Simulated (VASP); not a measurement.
**ZnCu2SnSe4: formation energy of Te on the Se site**

How easily does Te on the Se site form in ZnCu2SnSe4? The host is relaxed first, then a supercell is run with and without the defect. The start is a computed cell from the Materials Project.

Main program and level: VASP 6.6.1; PBEsol, no spin polarisation; plane waves and PAW (Sn, Se, Zn, Cu), in the first sound run; inputs show where later runs differ.

## 1. The host crystal

The structure is tetragonal, space group I-4 (No. 82). The conventional cell has a = 5.771 Å, b = 5.771 Å, c = 11.480 Å, α = 90.00°, β = 90.00°, γ = 90.00°. Sn has 4 Se at 2.62 Å nearest. Nearest to Se lie 2 Cu at 2.44 Å and 1 Zn at 2.49 Å and 1 Sn at 2.62 Å. Nearest to Zn lie 4 Se at 2.49 Å. Nearest to Cu lie 4 Se at 2.44 Å. Cu has 4 Se at 2.44 Å nearest. Farther neighbours and most contacts between anions are not listed.

Structure file:

```xyz
8
Lattice="-2.8856 2.8856 5.7398 2.8856 -2.8856 5.7398 2.8856 2.8856 -5.7398" Properties=species:S:1:pos:R:3 pbc="T T T"
Sn    0.0000    0.0000    5.7398
Se    4.3846    1.3475    1.4921
Se   -1.4990    1.5381    7.2320
Se    1.3475    1.3866   -1.4921
Se    1.5381    1.4990    4.2477
Zn    0.0000    2.8856    2.8699
Cu    0.0000    0.0000    0.0000
Cu    2.8856    0.0000    2.8699
```

## 2. The host at zero pressure

First cell and atoms are relaxed at a raised cutoff, so that later runs start from this functional's own cell.

INCAR reads:

```
SYSTEM = ZnCu2SnSe4
PREC = Accurate
ENCUT = 390
EDIFF = 1E-06
NELM = 120
ISMEAR = 0
SIGMA = 0.05
LREAL = .FALSE.
ALGO = Normal
GGA = PS
NBANDS = 39
LASPH = .TRUE.
LORBIT = 11
LWAVE = .FALSE.
LCHARG = .FALSE.
KPAR = 4
IBRION = 2
NSW = 40
ISIF = 3
EDIFFG = -0.02
POTIM = 0.4
```

POSCAR reads:

```
ZnCu2SnSe4
1.0
   -2.8856370000      2.8856370000      5.7398310000
    2.8856370000     -2.8856370000      5.7398310000
    2.8856370000      2.8856370000     -5.7398310000
Sn Se Zn Cu
1 4 1 2
Direct
    0.5000000000      0.5000000000      0.0000000000
    0.3634660000      0.8897130000      0.9932200000
    0.8964930000      0.3702460000      0.0067800000
    0.1102870000      0.1035070000      0.4737530000
    0.6297540000      0.6365340000      0.5262470000
    0.7500000000      0.2500000000      0.5000000000
    0.0000000000      0.0000000000      0.0000000000
    0.2500000000      0.7500000000      0.5000000000
```

KPOINTS reads:

```
Automatic mesh
0
Gamma
5 5 5
0 0 0
```

Potentials, in the order of the species: Sn, Se, Zn and Cu (PBE family, release 64).

Started as:

```
> mpirun -np 4 vasp_std
```

What it wrote:

```text
[banner, memory and clock lines left out]
running    4 mpi-ranks, on    1 nodes
 distrk:  each k-point on    1 cores,    4 groups
 distr:  one band on    1 cores,    1 groups

 POSCAR found type information on POSCAR SnSeZnCu
 POSCAR found :  4 types and       8 ions
|                                                                             |
|               ----> ADVICE to this user running VASP <----                  |
|                                                                             |
|     You enforced a specific xc type in the INCAR file but a different       |
|     [... a line on the potential file left out ...]
|     I HOPE YOU KNOW WHAT YOU ARE DOING!                                     |
|                                                                             |

 LDA part: xc-table for (Slater+PW92), standard interpolation
 POSCAR, INCAR and KPOINTS ok, starting setup
 FFT: planning ... GRIDC
 FFT: planning ... GRID_SOFT
 FFT: planning ... GRID
 WAVECAR not read
 entering main loop
       N       E                     dE             d eps       ncg     rms          rms(c)
DAV:   1     0.454714249431E+03    0.45471E+03   -0.21577E+04  1638   0.134E+03
DAV:   2     0.240443408027E+02   -0.43067E+03   -0.41312E+03  1680   0.338E+02
DAV:   3    -0.315787115049E+02   -0.55623E+02   -0.53825E+02  2212   0.138E+02
DAV:   4    -0.346795773206E+02   -0.31009E+01   -0.30588E+01  2175   0.328E+01
DAV:   5    -0.348037866151E+02   -0.12421E+00   -0.12409E+00  2216   0.620E+00    0.133E+01
DAV:   6    -0.354405878533E+02   -0.63680E+00   -0.42800E+01  2346   0.116E+02    0.108E+01
DAV:   7    -0.326865571484E+02    0.27540E+01   -0.10290E+01  2247   0.848E+01    0.489E+00
DAV:   8    -0.328096585966E+02   -0.12310E+00   -0.49771E+00  2629   0.346E+01    0.332E+00
DAV:   9    -0.327106241611E+02    0.99034E-01   -0.13631E+00  2312   0.216E+01    0.766E-01
DAV:  10    -0.327045881879E+02    0.60360E-02   -0.89927E-02  2366   0.726E+00    0.284E-01
DAV:  11    -0.327057204988E+02   -0.11323E-02   -0.16185E-02  2408   0.270E+00    0.276E-01
DAV:  12    -0.327052448847E+02    0.47561E-03   -0.64503E-03  2422   0.182E+00    0.618E-02
DAV:  13    -0.327052964628E+02   -0.51578E-04   -0.10170E-03  2415   0.291E-01    0.375E-02
DAV:  14    -0.327052736896E+02    0.22773E-04   -0.75260E-05  2588   0.153E-01    0.130E-02
DAV:  15    -0.327052787342E+02   -0.50445E-05   -0.56896E-05  2597   0.990E-02    0.767E-03
DAV:  16    -0.327052780295E+02    0.70468E-06   -0.96444E-06  2283   0.467E-02
   1 F= -.32705278E+02 E0= -.32705029E+02  d E =-.327053E+02
 curvature:   0.00 expect dE= 0.000E+00 dE for cont linesearch  0.000E+00
 trial: gam= 0.00000 g(F)=  0.277E-02 g(S)=  0.191E+00 ort = 0.000E+00 (trialstep = 0.100E+01)
 search vector abs. value=  0.194E+00
 bond charge predicted
       N       E                     dE             d eps       ncg     rms          rms(c)
DAV:   1    -0.352777460178E+02   -0.25725E+01   -0.35537E+01  1932   0.932E+01    0.142E+01
DAV:   2    -0.357858996766E+02   -0.50815E+00   -0.44469E+01  1969   0.131E+02    0.936E+00
DAV:   3    -0.328237139418E+02    0.29622E+01   -0.97565E+00  2226   0.913E+01    0.269E+00
DAV:   4    -0.328639359334E+02   -0.40222E-01   -0.37496E+00  2623   0.267E+01    0.255E+00
DAV:   5    -0.328133690947E+02    0.50567E-01   -0.85555E-01  2407   0.166E+01    0.768E-01
DAV:   6    -0.328046787899E+02    0.86903E-02   -0.68295E-02  2261   0.600E+00    0.434E-01
DAV:   7    -0.328035267434E+02    0.11520E-02   -0.98845E-03  2654   0.208E+00    0.110E-01
DAV:   8    -0.328036004235E+02   -0.73680E-04   -0.24101E-03  2438   0.120E+00    0.614E-02
DAV:   9    -0.328035992397E+02    0.11838E-05   -0.39979E-04  2543   0.570E-01    0.449E-02
DAV:  10    -0.328035704078E+02    0.28832E-04   -0.14311E-04  2604   0.235E-01    0.142E-02
DAV:  11    -0.328035698833E+02    0.52447E-06   -0.46206E-05  2415   0.115E-01    0.776E-03
DAV:  12    -0.328035696360E+02    0.24726E-06   -0.49931E-06  1827   0.272E-02
   2 F= -.32803570E+02 E0= -.32803314E+02  d E =-.982916E-01
[...]
3 F= -.32803605E+02 E0= -.32803350E+02  d E =-.983274E-01
[...]
4 F= -.32808003E+02 E0= -.32807736E+02  d E =-.439725E-02
 trial-energy change:   -0.004397  1 .order   -0.004406   -0.005359   -0.003453
 step:   2.7991(harm=  2.7991)  dis= 0.01779  next Energy=   -32.811141 (dE=-0.754E-02)
 bond charge predicted
       N       E                     dE             d eps       ncg     rms          rms(c)
DAV:   1    -0.328078257461E+02    0.17755E-03   -0.56060E-01  1646   0.325E+00    0.417E-01
DAV:   2    -0.328118848405E+02   -0.40591E-02   -0.63881E-02  2454   0.283E+00    0.196E-01
DAV:   3    -0.328112168563E+02    0.66798E-03   -0.92142E-03  2422   0.191E+00    0.115E-01
DAV:   4    -0.328111129341E+02    0.10392E-03   -0.54938E-04  2580   0.320E-01    0.716E-02
DAV:   5    -0.328110571770E+02    0.55757E-04   -0.16002E-04  2597   0.194E-01    0.247E-02
DAV:   6    -0.328110533453E+02    0.38318E-05   -0.43609E-05  2519   0.171E-01    0.111E-02
DAV:   7    -0.328110519570E+02    0.13882E-05   -0.10083E-05  1975   0.114E-01    0.591E-03
DAV:   8    -0.328110515537E+02    0.40331E-06   -0.16550E-06  1185   0.333E-02
   5 F= -.32811052E+02 E0= -.32810766E+02  d E =-.744611E-02
 curvature:  -1.45 expect dE=-0.954E-04 dE for cont linesearch -0.443E-06
 trial: gam= 0.01746 g(F)=  0.299E-04 g(S)=  0.360E-04 ort =-0.413E-04 (trialstep = 0.136E+01)
 search vector abs. value=  0.662E-04
 reached required accuracy - stopping structural energy minimisation
```

Run time: 1.7 min. Hardware: 4 MPI ranks of Intel Xeon 6975P-C (Granite Rapids), shared host; peak memory 1.7 GiB.

Lines that name or quote the potential files are left out of all logs, and their timing lines are given in words.

OUTCAR, selected parts (step 2):

```text
ion  position               nearest neighbor table
   1  0.500  0.500  0.000-   5 2.62   2 2.62   3 2.62   4 2.62
   2  0.363  0.890  0.993-   8 2.44   7 2.44   6 2.49   1 2.62
   3  0.896  0.370  0.007-   8 2.44   7 2.44   6 2.49   1 2.62
   4  0.110  0.104  0.474-   8 2.44   7 2.44   6 2.49   1 2.62
   5  0.630  0.637  0.526-   8 2.44   7 2.44   6 2.49   1 2.62
   6  0.750  0.250  0.500-   3 2.49   4 2.49   5 2.49   2 2.49
   7  0.000  0.000  0.000-   2 2.44   3 2.44   4 2.44   5 2.44
   8  0.250  0.750  0.500-   2 2.44   4 2.44   5 2.44   3 2.44

  LATTYP: Found a body centered tetragonal cell.
 ALAT       =     5.7712740000
 C/A-ratio  =     1.9891036191

 Subroutine GETGRP returns: Found  4 space group operations
 (whereof  4 operations were pure point group operations)

The static configuration has the point symmetry S_4 .

 Found     21 irreducible k-points:

   k-points           NKPTS =     21   k-points in BZ     NKDIM =     21   number of bands    NBANDS=     39

   dimension x,y,z NGX =    48 NGY =   48 NGZ =   48
   dimension x,y,z NGXF=    96 NGYF=   96 NGZF=   96

   ENCUT  =  390.0 eV  28.66 Ry    5.35 a.u.  11.34 11.34 11.34*2*pi/ulx,y,z

   NELECT =      62.0000    total number of electrons

 k-points in reciprocal lattice and weights: Automatic mesh
   0.00000000  0.00000000  0.00000000       0.008
   0.20000000 -0.00000000  0.00000000       0.064
   0.40000000  0.00000000 -0.00000000       0.064
   0.20000000  0.20000000  0.00000000       0.064
   0.40000000  0.20000000  0.00000000       0.064
  -0.40000000 -0.20000000 -0.40000000       0.064
  -0.40000000  0.20000000  0.00000000       0.064
   0.40000000 -0.20000000 -0.20000000       0.064
  -0.20000000  0.20000000  0.00000000       0.032
[...]
-0.40000000  0.40000000  0.40000000       0.032
  -0.40000000 -0.40000000  0.40000000       0.016

 average (electrostatic) potential at core
       1 -46.1918       2 -54.9238       3 -54.9238       4 -54.9238       5 -54.9238
       6 -35.6813       7 -66.8192       8 -66.8084

 E-fermi :   3.6113

 k-point     1 :       0.0000    0.0000    0.0000
  band No.  band energies     occupation
    ...
     28       1.9014      2.00000
     29       3.3469      2.00000
     30       3.5855      1.53509
     31       3.5855      1.53509
     32       3.6144      0.93039
     33       5.1747      0.00000
     34       5.8221      0.00000
     35       6.9570      0.00000
     36       6.9570      0.00000
     37       7.9512      0.00000
    ...

 k-point     2 :       0.2000   -0.0000    0.0000
  band No.  band energies     occupation
    ...
     27       1.8637      2.00000
     28       2.0322      2.00000
     29       2.5322      2.00000
     30       3.2090      2.00000
     31       3.4346      2.00000
     32       4.4379      0.00000
     33       5.7610      0.00000
     34       6.1618      0.00000
     35       6.6363      0.00000
     36       6.7479      0.00000
    ...

 k-point     3 :       0.4000    0.0000   -0.0000
  band No.  band energies     occupation
    ...
     27       1.9810      2.00000
     28       2.1978      2.00000
     29       2.3346      2.00000
     30       2.5391      2.00000
     31       3.0685      2.00000
     32       4.8865      0.00000
     33       6.2696      0.00000
     34       6.3756      0.00000
     35       7.0741      0.00000
     36       7.3301      0.00000
    ...

  Total       -0.0267362     -0.0267362      0.0777038      0.0000000     -0.0000000      0.0000000
  in kB       -0.2362919     -0.2362919      0.6867375      0.0000002     -0.0000000      0.0000000
  external PRESSURE =       0.0713846 kB  Pullay stress =       0.0000000 kB

  energy-cutoff  :      390.00
  volume of cell :      181.28
      direct lattice vectors                 reciprocal lattice vectors
    -2.833055526  2.833055528  5.646659703     0.000000000  0.176487893  0.088547925
     2.833055526 -2.833055528  5.646659703     0.176487893 -0.000000000  0.088547925
     2.833055528  2.833055526 -5.646659703     0.176487893  0.176487893  0.000000000

 POSITION                                       TOTAL-FORCE (eV/Angst)
 -----------------------------------------------------------------------------------
      0.00000      0.00000      5.64666         0.000000     -0.000000     -0.000000
      4.31017      1.30040      1.47743         0.000645     -0.003295     -0.013512
     -1.47712      1.53266      7.12409        -0.000645      0.003295     -0.013512
      1.30040      1.35594     -1.47743        -0.003295     -0.000645      0.013512
      1.53266      1.47712      4.16922         0.003295      0.000645      0.013512
      0.00000      2.83306      2.82333         0.000000     -0.000000     -0.000000
      0.00000      0.00000     -0.00000         0.000000     -0.000000     -0.000000
      2.83306     -0.00000      2.82333         0.000000     -0.000000     -0.000000
 -----------------------------------------------------------------------------------
    total drift:                               -0.000001     -0.000000      0.000007

  FREE ENERGIE OF THE ION-ELECTRON SYSTEM (eV)
  ---------------------------------------------------
  free  energy   TOTEN  =       -32.8110515537 eV

  energy  without entropy=      -32.8104805023  energy(sigma->0) =      -32.81076603

 reached required accuracy - stopping structural energy minimisation

 total charge
# of ion       s       p       d       tot
------------------------------------------
    1        1.379   1.539   0.233   3.151
    2        1.453   2.357   0.049   3.859
    3        1.453   2.357   0.049   3.859
    4        1.453   2.357   0.049   3.859
    5        1.453   2.357   0.049   3.859
    6        0.553   0.457   9.780  10.790
    7        0.388   0.365   9.252  10.005
    8        0.389   0.372   9.253  10.014
--------------------------------------------------
tot          8.522  12.160  28.717  49.398

[... 3 further parts left out ...]
```

CONTCAR:

```
ZnCu2SnSe4
   1.00000000000000
    -2.8330555259873962    2.8330555280313701    5.6466597028125491
     2.8330555259873962   -2.8330555280313701    5.6466597028125491
     2.8330555280313701    2.8330555259873962   -5.6466597028125491
  Sn              Se              Zn              Cu
     1     4     1     2
Direct
     0.5000000000000000    0.5000000000000000    0.0000000000000000
     0.3603281940869790    0.8915168018819201    0.9901974401853971
     0.9013193616965228    0.3701307539015817    0.0098025598146028
     0.1084831981180800    0.0986806383034772    0.4688113922050589
     0.6298692460984183    0.6396718059130210    0.5311886077949410
     0.7500000000000000    0.2500000000000000    0.5000000000000000
     0.0000000000000000    0.0000000000000000    0.0000000000000000
     0.2500000000000000    0.7500000000000000    0.5000000000000000
```

This run has no spin polarisation, so a moment on Cu, if there is one, isn't seen. The gap is read on the k-mesh alone, so it is an upper bound where the band edges lie off the mesh. The gap is under twice the smearing width, so the edge states are partly filled and the run can't tell a small gap from a semimetal. The PAW data sets were made with PBE, which is usual practice but a small mismatch for other functionals. The data set Sn keeps the semicore shell frozen, which is cheaper and a little less accurate. The run keeps the 4 symmetry operations of its start, so it cannot find a distortion of lower symmetry.

Step by step:

| step | energy less that of the first step (eV) | largest force (eV/Å) | pressure (GPa) | volume (Å³) |
| --- | --- | --- | --- | --- |
| 1 | 0.0000 | 0.1340 | -3.05 | 191.18 |
| 2 | -0.0983 | 0.1867 | 0.15 | 181.30 |
| 3 | -0.0983 | 0.1849 | 0.08 | 181.53 |
| 4 | -0.1027 | 0.1181 | 0.01 | 181.44 |
| 5 | -0.1058 | 0.0139 | 0.01 | 181.29 |

| conventional cell, symmetrised | before | after | change |
| --- | --- | --- | --- |
| a (Å) | 5.771 | 5.666 | -1.8 % |
| b (Å) | 5.771 | 5.666 | -1.8 % |
| c (Å) | 11.480 | 11.293 | -1.6 % |
| volume (Å³/atom) | 23.90 | 22.66 | -5.2 % |

The atoms that moved most (Å, as changes of fractional coordinates times the final cell):

| atom | dx | dy | dz | length |
| --- | --- | --- | --- | --- |
| Se3 | -0.005 | 0.023 | 0.010 | 0.025 |
| Se2 | 0.005 | -0.023 | 0.010 | 0.025 |
| Se4 | -0.023 | -0.005 | -0.010 | 0.025 |
| Se5 | 0.023 | 0.005 | -0.010 | 0.025 |

The relaxed structure:

```xyz
8
Lattice="-2.8331 2.8331 5.6467 2.8331 -2.8331 5.6467 2.8331 2.8331 -5.6467" Properties=species:S:1:pos:R:3 pbc="T T T"
Sn    0.0000    0.0000    5.6467
Se    4.3102    1.3004    1.4774
Se   -1.4771    1.5327    7.1241
Se    1.3004    1.3559   -1.4774
Se    1.5327    1.4771    4.1692
Zn    0.0000    2.8331    2.8233
Cu    0.0000    0.0000    0.0000
Cu    2.8331    0.0000    2.8233
```

This step gave:

```
electronic cycles                               : 49
electrons                                       : 62
free energy (TOTEN)                             : -32.81 eV
energy at zero smearing                         : -32.81 eV
Fermi energy                                    : 3.611 eV
labelled metallic, from the levels on this mesh : no
gap on the k-mesh                               : 0.02890 eV
least direct gap on the k-mesh                  : 0.02890 eV
```

The run ended after 5 ionic steps, 0.106 eV below its first step, once forces and stress met EDIFFG = -0.02.

(Continued in part 2 of 5.)

[Lines on the potential files, build, host, timing and source positions are cut from VASP's logs without a mark.]

[Logs are printed without paths, hosts, clocks, repeated set-up lines and the standing remarks that a program may print on its own settings, such as how far it seeks lower states.]

[Hosts, paths, dates, database ids (printed as entryN), source tags and the programs' standing remarks are cut or masked in the printed files.]

[In band tables of VASP the shares of atoms and orbitals are scaled to a sum of 1 inside the atoms' spheres.]

[Runs that stopped without an error message from VASP are left out.]
